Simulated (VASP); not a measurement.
# Settings for SnSe₂: vacuum levels of a slab or layer

SnSe₂, sheet, 3 atoms in the cell. PBEsol; PAW potentials Sn_d, Se (PBE set). VASP 6.6.1.

Wanted: face levels within 0.03 eV; gap on the mesh within 0.02 eV; energy within 2 meV/atom.

Crystal: single layer, 1T (octahedral); Dipole correction: yes; Starting cell: layer relaxed first with the same functional.

Face levels: vacuum level at each face, counted from the valence top.

POSCAR of the starting run:
```
SnSe2
1.0
    3.8039710642      0.0000000000      0.0000000000
    5.7059565963      3.2943355768      0.0000000000
    0.0000000000      0.0000000000     18.1773715057
Sn Se
1 2
Direct
    0.0000000000      0.0000000000      0.5000000000
    0.0000000000      0.3333333333      0.5873990914
    0.0000000000      0.6666666667      0.4126009086
```

The series start from vacuum (Å): 15; correction: LDIPOL, IDIPOL 3, DIPOL, AMIN 0.01; k spacing (1/Å): 0.25; Smearing SIGMA (eV): 0.05; Cutoff ENCUT (eV): 310; SCF threshold EDIFF (eV): 1e-6; PREC: Accurate; ALGO: Normal. Each series keeps the choices made before it, and each single choice may use up half of a tolerance.

## Vacuum (Å)

| Vacuum (Å) | Face levels, largest deviation (eV) | Gap on the mesh (eV) | Energy less reference (meV/atom) | SCF iterations | Time (s) |
|---|---|---|---|---|---|
| 5 | 0.099 | 0.758 | 4.6 | 14 | 25 |
| 7 | 0.020 | 0.733 | 1.1 | 14 | 31 |
| 9 | 0.007 | 0.732 | 0.2 | 17 | 46 |
| 12 | 0.001 | 0.732 | 0.1 | 19 | 74 |
| 15 | 0.000 | 0.732 | 0.0 | 21 | 85 |
| 20 | 0.000 | 0.732 | 0.0 | 23 | 134 |
| 25 (reference) | 0.000 | 0.732 | 0.0 | 26 | 168 |

Chosen: 9, the loosest value from which every tighter one stays within half of the tolerance.

## Correction

| Correction | Face levels, largest deviation (eV) | Gap on the mesh (eV) | Energy less reference (meV/atom) | SCF iterations | Time (s) |
|---|---|---|---|---|---|
| LDIPOL, IDIPOL 3, DIPOL, AMIN 0.01 | 0.000 | 0.732 | 0.0 | 17 | 46 |
| LDIPOL, default AMIN | 0.000 | 0.732 | 0.0 | 17 | 41 |
| LDIPOL, no DIPOL | 0.005 | 0.732 | 0.0 | 17 | 48 |
| IDIPOL 3 alone (energy only) | 0.004 | 0.732 | 0.0 | 17 | 56 |
| kernel truncation, coarsened | 0.007 | 0.732 | -0.2 | 16 | 58 |
| kernel truncation, full padding | 0.008 | 0.732 | -0.1 | 17 | 60 |

Chosen: LDIPOL, IDIPOL 3, DIPOL, AMIN 0.01; no other choice that stays within half of the tolerance saves 30 % of the time.

## k spacing (1/Å)

| k spacing (1/Å) | Face levels, largest deviation (eV) | Gap on the mesh (eV) | Energy less reference (meV/atom) | SCF iterations | Time (s) |
|---|---|---|---|---|---|
| 0.8 | 0.065 | 1.099 | 8.6 | 17 | 19 |
| 0.55 | 0.060 | 0.796 | 1.6 | 17 | 24 |
| 0.35 | 0.014 | 0.748 | 0.8 | 17 | 27 |
| 0.25 | 0.001 | 0.732 | 0.1 | 17 | 46 |
| 0.18 | 0.008 | 0.765 | 0.0 | 17 | 84 |
| 0.13 (reference) | 0.000 | 0.733 | 0.0 | 17 | 158 |

Chosen: 0.13; the next looser run is off by more than half of the tolerance, so convergence isn't shown beyond this value.

## Smearing SIGMA (eV)

| Smearing SIGMA (eV) | Face levels, largest deviation (eV) | Gap on the mesh (eV) | Energy less reference (meV/atom) | SCF iterations | Time (s) |
|---|---|---|---|---|---|
| 0.2 | 0.000 | 0.733 | 0.0 | 17 | 152 |
| 0.1 | 0.000 | 0.733 | 0.0 | 17 | 143 |
| 0.05 | 0.000 | 0.733 | 0.0 | 17 | 158 |
| 0.02 (reference) | 0.000 | 0.733 | 0.0 | 17 | 128 |

Chosen: 0.2.

These runs use the 26 × 15 × 1 mesh.

## Cutoff ENCUT (eV)

| Cutoff ENCUT (eV) | Face levels, largest deviation (eV) | Gap on the mesh (eV) | Energy less reference (meV/atom) | SCF iterations | Time (s) |
|---|---|---|---|---|---|
| 190 | 0.000 | 0.716 | 69.1 | 17 | 68 |
| 240 | 0.002 | 0.733 | 2.7 | 17 | 110 |
| 280 | 0.002 | 0.733 | 1.6 | 17 | 118 |
| 310 | 0.001 | 0.733 | 1.1 | 17 | 152 |
| 360 | 0.001 | 0.733 | 0.8 | 17 | 138 |
| 430 (reference) | 0.000 | 0.733 | 0.0 | 17 | 284 |

Chosen: 360.

## SCF threshold EDIFF (eV)

| SCF threshold EDIFF (eV) | Face levels, largest deviation (eV) | Gap on the mesh (eV) | Energy less reference (meV/atom) | SCF iterations | Time (s) |
|---|---|---|---|---|---|
| 0.001 | 0.169 | 0.737 | 0.1 | 9 | 102 |
| 0.0001 | 0.117 | 0.735 | 0.1 | 10 | 112 |
| 1e-5 | 0.000 | 0.733 | 0.0 | 16 | 148 |
| 1e-6 | 0.000 | 0.733 | 0.0 | 17 | 138 |
| 1e-7 (reference) | 0.000 | 0.733 | 0.0 | 18 | 211 |

Chosen: 1e-5.

## PREC

| PREC | Face levels, largest deviation (eV) | Gap on the mesh (eV) | Energy less reference (meV/atom) | SCF iterations | Time (s) |
|---|---|---|---|---|---|
| Accurate | 0.000 | 0.733 | 0.0 | 16 | 148 |
| Normal | 0.001 | 0.733 | 0.0 | 16 | 75 |

Chosen: Normal, the fastest of those that stay within half of the tolerance.

## ALGO

| ALGO | Face levels, largest deviation (eV) | Gap on the mesh (eV) | Energy less reference (meV/atom) | SCF iterations | Time (s) |
|---|---|---|---|---|---|
| Normal | 0.000 | 0.733 | 0.0 | 16 | 75 |
| Fast | 0.000 | 0.733 | 0.0 | 16 | 98 |
| All | 0.000 | 0.733 | 0.0 | 15 | 70 |

Chosen: Normal.

## All choices together

| Input | Face levels, largest deviation (eV) | Gap on the mesh (eV) | Energy less reference (meV/atom) | Time (s) |
|---|---|---|---|---|
| program defaults, thin vacuum (naive) | 0.098 | 0.799 | 5.8 | 4.6 |
| chosen settings | 0.009 | 0.733 | 1.0 | 75 |
| reference settings throughout | 0.000 | 0.733 | 0.0 | 991 |

The chosen settings stay within the tolerance of the reference run, but the reference itself isn't shown to be converged in: k spacing (1/Å).

Values of the reference run: Face levels: 5.98, 5.98 eV.

## The input

INCAR:
```
SYSTEM = SnSe2
ALGO     = Normal         ! electronic algorithm
AMIN     = 0.01         
DIPOL    = 0.5 0.5 0.5  
EDIFF    = 1E-5           ! SCF threshold, eV
ENCUT    = 360            ! plane-wave cutoff, eV
GGA      = PS             ! functional
IDIPOL   = 3            
ISMEAR   = 0              ! smearing method
KPAR     = 4            
LASPH    = .True.         ! aspherical terms in the spheres
LCHARG   = .False.        ! write CHGCAR
LDIPOL   = .True.       
LREAL    = .False.        ! projectors in reciprocal space
LVACPOTAV= .True.       
LVHAR    = .True.       
LWAVE    = .False.        ! write WAVECAR
NELM     = 120            ! most SCF steps
PREC     = Normal         ! precision mode
SIGMA    = 0.2            ! smearing width, eV
```

KPOINTS:
```
Automatic mesh
0
Gamma
  26 15 1
  0 0 0
```

POSCAR:
```
SnSe2
1.0
    3.8039710642      0.0000000000      0.0000000000
    5.7059565963      3.2943355768      0.0000000000
    0.0000000000      0.0000000000     12.1773715057
Sn Se
1 2
Direct
    0.0000000000      0.0000000000      0.5000000000
    0.0000000000      0.3333333333      0.6304621241
    0.0000000000      0.6666666667      0.3695378759
```

Commands:
```
cat potpaw_PBE.64/Sn_d/POTCAR potpaw_PBE.64/Se/POTCAR > POTCAR
mpirun -np 4 vasp_std > vasp.out
```

Limits: Band edges are those on the mesh, and even and odd meshes hold different points.

The chosen input took VASP 6.6.1 75 s on 4 cores (Intel Xeon Platinum 8259CL @ 2.50GHz (Skylake/Cascade Lake)), a shared host.
